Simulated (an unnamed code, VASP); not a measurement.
# BiTeI: VASP beside the unnamed code, part 2 of 2

Wanted: the spread between two codes on one cell, functional and k mesh. The cell is taken from a series of VASP runs on this material, whose earlier steps may have relaxed, scaled or displaced it; both programs get it as it stands.

VASP 6.6.1 and the unnamed code.

So far: Starting point; the unnamed code: band structure, HSE06.

## (3) VASP: band structure, HSE06

Level of this step: HSE06; plane waves and PAW (Bi_d, I, Te) (VASP).

The same cell, functional, mesh and smearing now go to VASP, with its own data sets and cutoff.

Lines of VASP's logs that name or quote its potential files are left out.

The run reads the wave functions of an earlier VASP run, which isn't shown here.

Contents of INCAR:

```
SYSTEM = BiTeI
PREC = Accurate
ENCUT = 350
EDIFF = 1E-06
NELM = 100
ISMEAR = 0
SIGMA = 0.03
LREAL = .FALSE.
ALGO = Normal
LHFCALC = .TRUE.
AEXX = 0.25
GGA = PE
HFSCREEN = 0.2
LASPH = .TRUE.
NBANDS = 20
PRECFOCK = Fast
LORBIT = 11
LWAVE = .FALSE.
LCHARG = .FALSE.
KPAR = 4
```

Contents of POSCAR:

```
BiTeI
1.0
    4.3391000738      0.0000000000      0.0000000000
   -2.1695500369      3.7577708935      0.0000000000
    0.0000000000      0.0000000000      6.8540000000
Bi I Te
1 1 1
Direct
    0.0000000000      0.0000000000      0.9213350900
    0.3333333333      0.6666666667      0.2110858600
    0.6666666667      0.3333333333      0.6868790400
```

Contents of KPOINTS:

```
Automatic mesh
0
Gamma
4 4 2
0 0 0
```

Contents of KPOINTS_OPT:

```
Line mode
10
Line-mode
Reciprocal
  0.00000000   0.00000000   0.00000000 GAMMA
  0.50000000   0.00000000   0.00000000 M

  0.50000000   0.00000000   0.00000000 M
  0.33333333   0.33333333   0.00000000 K

  0.33333333   0.33333333   0.00000000 K
  0.00000000   0.00000000   0.00000000 GAMMA

  0.00000000   0.00000000   0.00000000 GAMMA
  0.00000000   0.00000000   0.50000000 A

  0.00000000   0.00000000   0.50000000 A
  0.50000000   0.00000000   0.50000000 L

  0.50000000   0.00000000   0.50000000 L
  0.33333333   0.33333333   0.50000000 H

  0.33333333   0.33333333   0.50000000 H
  0.00000000   0.00000000   0.50000000 A

  0.50000000   0.00000000   0.50000000 L
  0.50000000   0.00000000   0.00000000 M

  0.33333333   0.33333333   0.00000000 K
  0.33333333   0.33333333   0.50000000 H
```

PAW data sets: Bi_d, I and Te (PBE family, release 64).

The run is started by

```sh
$ mpirun -np 4 vasp_std
```

Numbers of over 12 decimals in the logs are rounded to 6 here.

What it wrote:

```text
[banner, memory and clock lines left out]
running    4 mpi-ranks, on    1 nodes
 distrk:  each k-point on    1 cores,    4 groups
 distr:  one band on    1 cores,    1 groups

 POSCAR found type information on POSCAR BiI Te
 POSCAR found :  3 types and       3 ions
 LDA part: xc-table for (Slater+PW92), standard interpolation
 found WAVECAR, reading the header
 POSCAR, INCAR and KPOINTS ok, starting setup
 FFT: planning ... GRIDC
 FFT: planning ... GRID_SOFT
 FFT: planning ... GRID
 reading WAVECAR
 the WAVECAR file was read successfully
 initial charge from wavefunction
 entering main loop
       N       E                     dE             d eps       ncg     rms          rms(c)
DAV:   1    -0.117356388571E+02   -0.11736E+02   -0.23338E+00   340   0.139E+01    0.112E+01
DAV:   2    -0.117533698078E+02   -0.17731E-01   -0.11355E-01   384   0.211E+00    0.747E+00
DAV:   3    -0.117494720918E+02    0.38977E-02   -0.12313E-02   496   0.866E-01    0.474E+00
DAV:   4    -0.117488817455E+02    0.59035E-03   -0.31294E-03   384   0.378E-01    0.287E+00
DAV:   5    -0.117487723234E+02    0.10942E-03   -0.48996E-04   412   0.179E-01    0.172E+00
DAV:   6    -0.117487128846E+02    0.59439E-04   -0.66233E-05   372   0.814E-02    0.102E+00
DAV:   7    -0.117487007827E+02    0.12102E-04   -0.29763E-05   376   0.410E-02    0.608E-01
DAV:   8    -0.117487014519E+02   -0.66921E-06   -0.73527E-06   420   0.186E-02
   1 F= -.11748701E+02 E0= -.11748701E+02  d E =-.171366E-20
 Start KPOINTS_OPT (optional k-point list driver)
k-point batch [1-8\90]
       N       E                     dE             ncg
DAV:   1     0.821457932257E+02   -0.18720E+04      320
DAV:   2    -0.163638651599E+04   -0.17185E+04      384
DAV:   3    -0.181449975037E+04   -0.17811E+03      356
DAV:   4    -0.182187038379E+04   -0.73706E+01      432
DAV:   5    -0.182202542513E+04   -0.15504E+00      428
DAV:   6    -0.182202875443E+04   -0.33293E-02      464
DAV:   7    -0.182202879940E+04   -0.44971E-04      416
DAV:   8    -0.182202880001E+04   -0.61061E-06      288
[...]
k-point batch [89-90\90]
       N       E                     dE             ncg
DAV:   1     0.445321693500E+04   -0.14250E+04       80
DAV:   2     0.403214407080E+04   -0.42107E+03       88
DAV:   3     0.398878172389E+04   -0.43362E+02       88
DAV:   4     0.398691239306E+04   -0.18693E+01      120
DAV:   5     0.398688083701E+04   -0.31556E-01       92
DAV:   6     0.398687985129E+04   -0.98572E-03      120
DAV:   7     0.398687979510E+04   -0.56194E-04      104
DAV:   8     0.398687979428E+04   -0.82034E-06       72
```

OUTCAR, selected parts (step 3):

```text
ion  position               nearest neighbor table
   1  0.000  0.000  0.921-   3 2.98   3 2.98   3 2.98   2 3.20   2 3.20   2 3.20
   2  0.333  0.667  0.211-   1 3.20   1 3.20   1 3.20
   3  0.667  0.333  0.687-   1 2.98   1 2.98   1 2.98

  LATTYP: Found a hexagonal cell.
 ALAT       =     4.3391000738
 C/A-ratio  =     1.5795902107

 Subroutine GETGRP returns: Found  6 space group operations
 (whereof  6 operations were pure point group operations)

The static configuration has the point symmetry C_3v.

 Found      8 irreducible k-points:

   k-points           NKPTS =      8   k-points in BZ     NKDIM =     32   number of bands    NBANDS=     20

   dimension x,y,z NGX =    28 NGY =   28 NGZ =   42
   dimension x,y,z NGXF=    56 NGYF=   56 NGZF=   84

   ENCUT  =  350.0 eV  25.72 Ry    5.07 a.u.   6.62  6.62 10.46*2*pi/ulx,y,z

   NELECT =      28.0000    total number of electrons

 k-points in reciprocal lattice and weights: Automatic mesh
   0.00000000  0.00000000  0.00000000       0.031
   0.25000000  0.00000000  0.00000000       0.188
   0.50000000  0.00000000  0.00000000       0.094
   0.25000000  0.25000000  0.00000000       0.188
   0.00000000  0.00000000  0.50000000       0.031
   0.25000000  0.00000000  0.50000000       0.188
   0.50000000  0.00000000  0.50000000       0.094
   0.25000000  0.25000000  0.50000000       0.188

  exchange ACFDT corr.  =         0.00000000  see jH, gK, PRB 81, 115126

 average (electrostatic) potential at core
       1-100.5022       2 -87.2964       3 -85.4684

 E-fermi :   4.1605

 k-point     1 :       0.0000    0.0000    0.0000
  band No.  band energies     occupation
    ...
     10       2.3198      2.00000
     11       2.3198      2.00000
     12       2.9806      2.00000
     13       2.9806      2.00000
     14       3.3934      2.00000
     15       6.0113      0.00000
     16       6.7874      0.00000
     17       6.7874      0.00000
     18      10.7962      0.00000
     19      11.3436      0.00000
    ...

 k-point     2 :       0.2500    0.0000    0.0000
  band No.  band energies     occupation
    ...
     10       1.0550      2.00000
     11       1.3601      2.00000
     12       2.9450      2.00000
     13       3.0940      2.00000
     14       3.6995      2.00000
     15       6.4157      0.00000
     16       7.3678      0.00000
     17       7.8053      0.00000
     18       9.8216      0.00000
     19      11.3394      0.00000
    ...

 k-point     3 :       0.5000    0.0000    0.0000
  band No.  band energies     occupation
    ...
     10       0.4620      2.00000
     11       0.7855      2.00000
     12       1.7236      2.00000
     13       2.9482      2.00000
     14       3.4122      2.00000
     15       6.3777      0.00000
     16       7.5894      0.00000
     17       9.0102      0.00000
     18       9.2622      0.00000
     19      12.8613      0.00000
    ...

  energy-cutoff  :      350.00
  volume of cell :      111.76
      direct lattice vectors                 reciprocal lattice vectors
     4.339100074  0.000000000  0.000000000     0.230462534  0.133057606  0.000000000
    -2.169550037  3.757770894  0.000000000     0.000000000  0.266115213  0.000000000
     0.000000000  0.000000000  6.854000000     0.000000000  0.000000000  0.145900204

 POSITION                                       TOTAL-FORCE (eV/Angst)
 -----------------------------------------------------------------------------------
      0.00000      0.00000      6.31483        -0.000000     -0.000000      0.087636
     -0.00000      2.50518      1.44678         0.000000      0.000000      0.431173
      2.16955      1.25259      4.70787         0.000000     -0.000000     -0.518809
 -----------------------------------------------------------------------------------
    total drift:                                0.000012      0.000002     -0.001182

  FREE ENERGIE OF THE ION-ELECTRON SYSTEM (eV)
  ---------------------------------------------------
  free  energy   TOTEN  =       -11.7487014519 eV

  energy  without entropy=      -11.7487014519  energy(sigma->0) =      -11.74870145

 total charge
# of ion       s       p       d       tot
------------------------------------------
    1        1.675   1.078   9.963  12.717
    2        1.517   2.849   0.016   4.381
    3        1.355   2.108   0.024   3.486
--------------------------------------------------
tot          4.546   6.035  10.003  20.584

[... 3 further parts left out ...]
```

The k-mesh is coarse for exact exchange; levels may shift by about 0.1 eV on a finer one.

## (4) Side by side

Known differences besides the potentials themselves: exact exchange at q = 0 is treated differently, which shows on coarse meshes; VASP keeps PBE cores, the unnamed code makes them for the functional; the data sets hold 48 valence electrons in the unnamed code (default PAW (the set named soft_2) files) and 28 in VASP; the cutoff is 420 eV in the unnamed code and 350 eV in VASP; VASP takes a coarser grid for exact exchange (PRECFOCK = Fast). Total energies have different zeros and are not compared.

Compared:

```csv
quantity,unnamed code,VASP,difference
gap over the path points (eV),1.707,1.683,+0.024
```

Forces (eV/Å; atoms numbered as in POSCAR):

```
atom       unnamed x, y, z          VASP x, y, z
 Bi1   0.000, 0.000, 0.097   0.000, 0.000, 0.088
  I2   0.000, 0.000, 0.431   0.000, 0.000, 0.431
 Te3  0.000, 0.000, -0.528  0.000, 0.000, -0.519
```

Levels at points of the path, from each program's valence-band top (eV; 4 filled, then empty):

```
k (reciprocal lattice)                                 unnamed                                    VASP
     0.000 0.000 0.000  -1.74 -1.07 -1.07 -0.67 1.98 2.72 2.72  -1.73 -1.07 -1.07 -0.66 1.96 2.74 2.74
     0.444 0.000 0.000  -3.24 -2.22 -1.09 -0.63 2.35 3.51 4.95  -3.23 -2.22 -1.09 -0.63 2.34 3.53 4.96
     0.389 0.222 0.000  -3.41 -2.23 -2.09 -0.98 3.94 4.24 5.02  -3.41 -2.23 -2.08 -0.97 3.94 4.25 5.03
     0.185 0.185 0.000  -2.44 -2.00 -1.08 -0.54 3.24 3.65 3.81  -2.44 -2.00 -1.07 -0.53 3.24 3.66 3.80
     0.000 0.000 0.111  -1.75 -1.05 -1.05 -0.57 1.95 2.69 2.69  -1.74 -1.05 -1.05 -0.57 1.93 2.71 2.71
     0.000 0.000 0.500  -1.81 -0.90 -0.90 -0.07 1.71 2.46 2.46  -1.81 -0.90 -0.90 -0.08 1.68 2.48 2.48
     0.444 0.000 0.500  -2.89 -1.75 -1.51 -1.21 3.12 3.41 4.16  -2.88 -1.75 -1.51 -1.21 3.12 3.42 4.18
     0.389 0.222 0.500  -3.64 -1.33 -1.04 -0.57 3.12 3.54 3.87  -3.63 -1.32 -1.04 -0.57 3.14 3.53 3.89
     0.185 0.185 0.500  -2.80 -1.68 -1.55 -0.28 2.81 3.92 4.16  -2.79 -1.68 -1.55 -0.28 2.81 3.94 4.16
     0.037 0.037 0.500   -1.90 -1.23 -0.94 0.00 1.88 2.58 2.65   -1.89 -1.24 -0.94 0.00 1.85 2.60 2.67
```

The forces differ by 4.5 meV/Å r.m.s., which is 2.0 % of the r.m.s. force of 0.23 eV/Å (both taken over all components). Among the levels compared at these points, filled levels agree within 10 meV and empty ones within 24 meV.

## (5) Outcome

| Property | Result |
| --- | --- |
| difference in gap over the path points (band structure, HSE06) | 0.024 eV |
| r.m.s. force difference (band structure, HSE06) | 2.0 % of the r.m.s. force |

**Reading.** The r.m.s. force difference is 2.0 % of the r.m.s. force (band structure, HSE06), within the 3 % picked in this series as the mark of a large difference. How closely two codes agree says nothing of how well the functional describes the real material.

[Lines on the potential files, build, host, timing and source positions are cut from VASP's logs without a mark.]

[Logs are printed without paths, hosts, clocks, repeated set-up lines and the standing remarks that a program may print on its own settings, such as how far it seeks lower states.]

[Hosts, paths, dates, database ids (printed as entryN), source tags and the programs' standing remarks are cut or masked in the printed files.]
